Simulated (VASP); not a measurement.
# Mo3Pt (Pm-3m) in VASP: a series of runs

Mo3Pt is run at these levels: PBEsol; tasks: single point.

Everything below comes from runs of VASP 6.6.1. Logs are shortened: lines on timing, memory, paths and dates and some standing lists are left out, and cuts for length are marked.

## (1) The cell of the first run

The structure is cubic, space group Pm-3m (No. 221). Conventional cell: a = 3.974 Å, b = 3.974 Å, c = 3.974 Å, α = 90.00°, β = 90.00°, γ = 90.00°. Mo (site symmetry 4/mmm) has 8 Mo at 2.81 Å and 4 Pt at 2.81 Å within 3.7 Å. Pt (site symmetry m-3m) has 12 Mo at 2.81 Å within 3.7 Å.

## (2) Single point, PBEsol

INCAR reads:

```
SYSTEM = Mo3Pt
ALGO = Normal
EDIFF = 1E-6
ENCUT = 500
GGA = PS
GGA_COMPAT = .FALSE.
ISIF = 2
ISMEAR = 1
LASPH = .TRUE.
LCHARG = .TRUE.
LELF = .TRUE.
LREAL = .FALSE.
LVHAR = .TRUE.
LWAVE = .FALSE.
NBANDS = 34
NELM = 120
PREC = Accurate
SIGMA = 0.05
```

KPOINTS reads:

```
k-points
0
G
  6 6 6
  0 0 0
```

POSCAR reads:

```
Mo3Pt
1.0
    3.9739840000      0.0000000000      0.0000000000
    0.0000000000      3.9739840000      0.0000000000
    0.0000000000      0.0000000000      3.9739840000
Mo Pt
3 1
Direct
    0.0000000000      0.5000000000      0.5000000000
    0.5000000000      0.0000000000      0.5000000000
    0.5000000000      0.5000000000      0.0000000000
    0.0000000000      0.0000000000      0.0000000000
```

Potentials or basis: VASP PAW PBE potentials, release 64 (Mo_sv, Pt).

The run is started by

```bash
$ cat potpaw_PBE.64/Mo_sv/POTCAR potpaw_PBE.64/Pt/POTCAR > POTCAR
$ mpirun -np 1 vasp_std > vasp.out
```

OUTCAR:

```text
SYSTEM = Mo3Pt
   EDIFF = 1E-6
   ENCUT = 500
   GGA = PS
   ISIF = 2
   ISMEAR = 1
   LASPH = .TRUE.
   LREAL = .FALSE.
   NELM = 120
   PREC = Accurate

 ion  position               nearest neighbor table
   1  0.000  0.500  0.500-   2 2.81   3 2.81   4 2.81   3 2.81   4 2.81   2 2.81   4 2.81   4 2.81
                             2 2.81   3 2.81   3 2.81   2 2.81
   2  0.500  0.000  0.500-   1 2.81   3 2.81   4 2.81   3 2.81   4 2.81   1 2.81   3 2.81   3 2.81
                             1 2.81   4 2.81   4 2.81   1 2.81
   3  0.500  0.500  0.000-   1 2.81   2 2.81   4 2.81   1 2.81   2 2.81   2 2.81   4 2.81   2 2.81
                             1 2.81   4 2.81   1 2.81   4 2.81
   4  0.000  0.000  0.000-   1 2.81   2 2.81   3 2.81   1 2.81   2 2.81   1 2.81   3 2.81   1 2.81
                             2 2.81   3 2.81   2 2.81   3 2.81

  LATTYP: Found a simple cubic cell.
 ALAT       =     3.9739840000

  Lattice vectors:

 A1 = (   3.9739840000,   0.0000000000,   0.0000000000)
 A2 = (   0.0000000000,   3.9739840000,   0.0000000000)
 A3 = (   0.0000000000,   0.0000000000,   3.9739840000)

Analysis of symmetry for initial positions (statically):
=====================================================================
 Subroutine PRICEL returns:
 Original cell was already a primitive cell.

 Routine SETGRP: Setting up the symmetry group for a
 simple cubic supercell.

 Subroutine GETGRP returns: Found 48 space group operations
 (whereof 48 operations were pure point group operations)
 out of a pool of 48 trial point group operations.

The static configuration has the point symmetry O_h .

Analysis of symmetry for dynamics (positions and initial velocities):
=====================================================================
 Subroutine PRICEL returns:
 Original cell was already a primitive cell.

 Routine SETGRP: Setting up the symmetry group for a
 simple cubic supercell.

 Subroutine GETGRP returns: Found 48 space group operations
 (whereof 48 operations were pure point group operations)
 out of a pool of 48 trial point group operations.

The dynamic configuration has the point symmetry O_h .

 Subroutine INISYM returns: Found 48 space group operations
 (whereof 48 operations are pure point group operations),
 and found     1 'primitive' translations

----------------------------------------------------------------------------------------
[... 91 lines left out ...]
   NELM   =    120;   NELMIN=  2; NELMDL= -5     # of ELM steps
   EDIFF  = 0.1E-05   stopping-criterion for ELM
   LREAL  =      F    real-space projection
   EDIFFG = 0.1E-04   stopping-criterion for IOM
   NSW    =      0    number of steps for IOM
   IBRION =     -1    ionic relax: 0-MD 1-quasi-New 2-CG
   NFREE  =      0    steps in history (QN), initial steepest desc. (CG)
   ISIF   =      2    stress and relaxation
   ISYM   =      2    0-nonsym 1-usesym 2-fastsym
   POTIM  = 0.5000    time-step for ionic-motion
   TEBEG  =    0.0;   TEEND  =   0.0 temperature during run
   PSTRESS=    0.0 pullay stress
   NELECT =      52.0000    total number of electrons
   NUPDOWN=      -1.0000    fix difference up-down
   EMIN   =  10.00;   EMAX   =-10.00  energy-range for DOS
   EFERMI =   0.00;   METHOD = LEGACY
   ISMEAR =     1;   SIGMA  =   0.05  broadening in eV -4-tet -1-fermi 0-gaus
   EFERMI_NEDOS =   21; number of points for ismear=-14 and -15
   IALGO  =     38    algorithm
   IMIX   =      4    mixing-type and parameters
     AMIX     =   0.40;   BMIX     =  1.00
     AMIX_MAG =   1.60;   BMIX_MAG =  1.00
  volume/ion in A,a.u.               =      15.69       105.88
  Fermi-wavevector in a.u.,A,eV,Ry     =   1.537623  2.905686 32.168038  2.364284
  Thomas-Fermi vector in A             =   2.644106
   LORBIT       =      0    0 simple, 1 ext, 2 COOP (PROOUT), +10 PAW based schemes
   GGA     = PS    functional components
   LHFCALC =     F    Hartree Fock is set to
   AEXX    =    0.0000 exact exchange contribution
   IVDW    =     0    specifies the selected vdW correction
   LEPSILON=     F    determine dielectric tensor
   LRPA    =     F    only Hartree local field effects (RPA)
 non-spin polarized calculation
 Methfessel and Paxton  Order N= 1 SIGMA  =   0.05
  energy-cutoff  :      500.00
  volume of cell :       62.76
 maximum number of plane-waves:      1622
 NGX is ok and might be reduce to    30
   NGX = 15   NGY = 15   NGZ = 15

 number of electron      52.0000018 magnetization

 Free energy of the ion-electron system (eV)
  ---------------------------------------------------
  ext. energy  EPLUGINS =         0.00000000
  ---------------------------------------------------
  free energy    TOTEN  =       -42.65968009 eV

  energy without entropy =      -42.66101647  energy(sigma->0) =      -42.66012555

 E-fermi :  11.6025     XC(G=0): -13.4816

 val. band max:       11.5914837090   @ k =   0.3333   0.3333   0.3333
 cond. band min:      11.6320581456   @ k =   0.3333   0.3333   0.1667
 fundamental gap:      0.0405744365
 Fermi energy:        11.6025214938

 k-point     1 :       0.0000    0.0000    0.0000
  band No.  band energies     occupation
      1     -49.0971      2.00000
      2     -48.8538      2.00000
      3     -48.8538      2.00000
      4     -23.5447      2.00000
      5     -23.5447      2.00000
      6     -23.5447      2.00000
[... 729 lines left out ...]
     33      14.5169      0.00000
     34      15.6759      0.00000

------------------------ aborting loop because EDIFF is reached ----------------------------------------

  FORCE on cell =-STRESS in cart. coord.  units (eV):
  Direction    XX          YY          ZZ          XY          YZ          ZX
  --------------------------------------------------------------------------------------
  -------------------------------------------------------------------------------------
  Total       -3.8334720     -3.8334720     -3.8334720     -0.0000000     -0.0000000      0.0000000
  in kB      -97.8643541    -97.8643541    -97.8643541     -0.0000000     -0.0000000      0.0000000
  external PRESSURE =     -97.8643541 kB  Pullay stress =       0.0000000 kB

 VOLUME and BASIS-vectors are now :
 -----------------------------------------------------------------------------
  energy-cutoff  :      500.00
  volume of cell :       62.76
      direct lattice vectors                 reciprocal lattice vectors
     3.973984000  0.000000000  0.000000000     0.251636645  0.000000000  0.000000000
     0.000000000  3.973984000  0.000000000     0.000000000  0.251636645  0.000000000
     0.000000000  0.000000000  3.973984000     0.000000000  0.000000000  0.251636645

 POSITION                                       TOTAL-FORCE (eV/Angst)
 -----------------------------------------------------------------------------------
      0.00000      1.98699      1.98699         0.000000      0.000000      0.000000
      1.98699      0.00000      1.98699         0.000000      0.000000      0.000000
      1.98699      1.98699      0.00000         0.000000      0.000000      0.000000
      0.00000      0.00000      0.00000         0.000000      0.000000      0.000000
 -----------------------------------------------------------------------------------
    total drift:                                0.000000      0.000000     -0.000000

  FREE ENERGIE OF THE ION-ELECTRON SYSTEM (eV)
  ---------------------------------------------------
  free  energy   TOTEN  =       -42.6596800928 eV

  energy  without entropy=      -42.6610164720  energy(sigma->0) =      -42.66012555
```

stdout:

```text
POSCAR found type information on POSCAR MoPt
 POSCAR found :  2 types and       4 ions
 scaLAPACK will be used
 -----------------------------------------------------------------------------
|                                                                             |
|                                                                             |
|     You enforced a specific xc type in the INCAR file but a different       |
|     I HOPE YOU KNOW WHAT YOU ARE DOING!                                     |
|                                                                             |
 -----------------------------------------------------------------------------

 LDA part: xc-table for (Slater+PW92), standard interpolation
 POSCAR, INCAR and KPOINTS ok, starting setup
 FFT: planning ... GRIDC
 FFT: planning ... GRID_SOFT
 FFT: planning ... GRID
 WAVECAR not read
 entering main loop
```

Run time: 32 s. Hardware: 1 thread of Intel Xeon 8259CL, shared host; peak memory 0.19 GiB.

What came out:

```yaml
Free_energy: -42.6597 eV
Pressure: -9.8 GPa
Band_gap_on_the_k_mesh: zero (bands 26 and 27 overlap by 3.42 eV)
```

Caveat: the cell stands under tension; the PAW data sets were made with another functional, which shifts forces and pressure a little; spin-orbit coupling is left out, which moves the levels of the heavy elements.

## (3) Single point, PBEsol

INCAR reads:

```
SYSTEM = Mo3Pt
ALGO = Normal ; EDIFF = 1E-6
ENCUT = 500 ; GGA = PS
GGA_COMPAT = .False. ; ISIF = 2
ISMEAR = 1 ; LASPH = .True.
LCHARG = .False. ; LREAL = .False.
LWAVE = .False. ; NBANDS = 34
NELM = 120 ; PREC = Accurate
SIGMA = 0.05
```

KPOINTS reads:

```
k-points
0
Gamma
  7 7 7
  0 0 0
```

POSCAR is that of step 2.

Potentials or basis: VASP PAW PBE potentials, release 64 (Mo_sv, Pt).

The run is started by

```bash
$ cat potpaw_PBE.64/Mo_sv/POTCAR potpaw_PBE.64/Pt/POTCAR > POTCAR
$ mpirun -np 1 vasp_std > vasp.out
```

OUTCAR:

```text
SYSTEM = Mo3Pt
   EDIFF = 1E-6
   ENCUT = 500
   GGA = PS
   ISIF = 2
   ISMEAR = 1
   LASPH = .True.
   LREAL = .False.
   NELM = 120
   PREC = Accurate

 ion  position               nearest neighbor table
   1  0.000  0.500  0.500-   2 2.81   3 2.81   4 2.81   3 2.81   4 2.81   2 2.81   4 2.81   4 2.81
                             2 2.81   3 2.81   3 2.81   2 2.81
   2  0.500  0.000  0.500-   1 2.81   3 2.81   4 2.81   3 2.81   4 2.81   1 2.81   3 2.81   3 2.81
                             1 2.81   4 2.81   4 2.81   1 2.81
[... 939 lines left out ...]
  --------------------------------------------------------------------------------------
  -------------------------------------------------------------------------------------
  Total       -3.7530593     -3.7530593     -3.7530593     -0.0000000      0.0000000     -0.0000000
  in kB      -95.8115053    -95.8115053    -95.8115053     -0.0000000      0.0000000     -0.0000000
  external PRESSURE =     -95.8115053 kB  Pullay stress =       0.0000000 kB

 VOLUME and BASIS-vectors are now :
 -----------------------------------------------------------------------------
  energy-cutoff  :      500.00
  volume of cell :       62.76
      direct lattice vectors                 reciprocal lattice vectors
     3.973984000  0.000000000  0.000000000     0.251636645  0.000000000  0.000000000
     0.000000000  3.973984000  0.000000000     0.000000000  0.251636645  0.000000000
     0.000000000  0.000000000  3.973984000     0.000000000  0.000000000  0.251636645

 POSITION                                       TOTAL-FORCE (eV/Angst)
 -----------------------------------------------------------------------------------
      0.00000      1.98699      1.98699         0.000000      0.000000      0.000000
      1.98699      0.00000      1.98699         0.000000      0.000000      0.000000
      1.98699      1.98699      0.00000         0.000000      0.000000      0.000000
      0.00000      0.00000      0.00000         0.000000      0.000000      0.000000
 -----------------------------------------------------------------------------------
    total drift:                                0.000000      0.000000     -0.000000

  FREE ENERGIE OF THE ION-ELECTRON SYSTEM (eV)
  ---------------------------------------------------
  free  energy   TOTEN  =       -42.6283546679 eV

  energy  without entropy=      -42.6276453848  energy(sigma->0) =      -42.62811824
```

stdout:

```text
POSCAR found type information on POSCAR MoPt
 POSCAR found :  2 types and       4 ions
 scaLAPACK will be used
 -----------------------------------------------------------------------------
|                                                                             |
|                                                                             |
|     You enforced a specific xc type in the INCAR file but a different       |
|     I HOPE YOU KNOW WHAT YOU ARE DOING!                                     |
|                                                                             |
 -----------------------------------------------------------------------------

 LDA part: xc-table for (Slater+PW92), standard interpolation
 POSCAR, INCAR and KPOINTS ok, starting setup
 FFT: planning ... GRIDC
 FFT: planning ... GRID_SOFT
 FFT: planning ... GRID
 WAVECAR not read
 entering main loop
```

It took 41 s on 1 thread of Intel Xeon 8259CL, shared host; peak memory 0.19 GiB.

What came out:

| Quantity | Value |
| --- | --- |
| Free energy | -42.6284 eV |
| Pressure | -9.6 GPa |
| Band gap on the k mesh | zero (bands 26 and 27 overlap by 3.56 eV) |

Caveat: the cell stands under tension; the PAW data sets were made with another functional, which shifts forces and pressure a little; spin-orbit coupling is left out, which moves the levels of the heavy elements.

The gap in the log of VASP goes by the Fermi energy; the results here count the filled bands.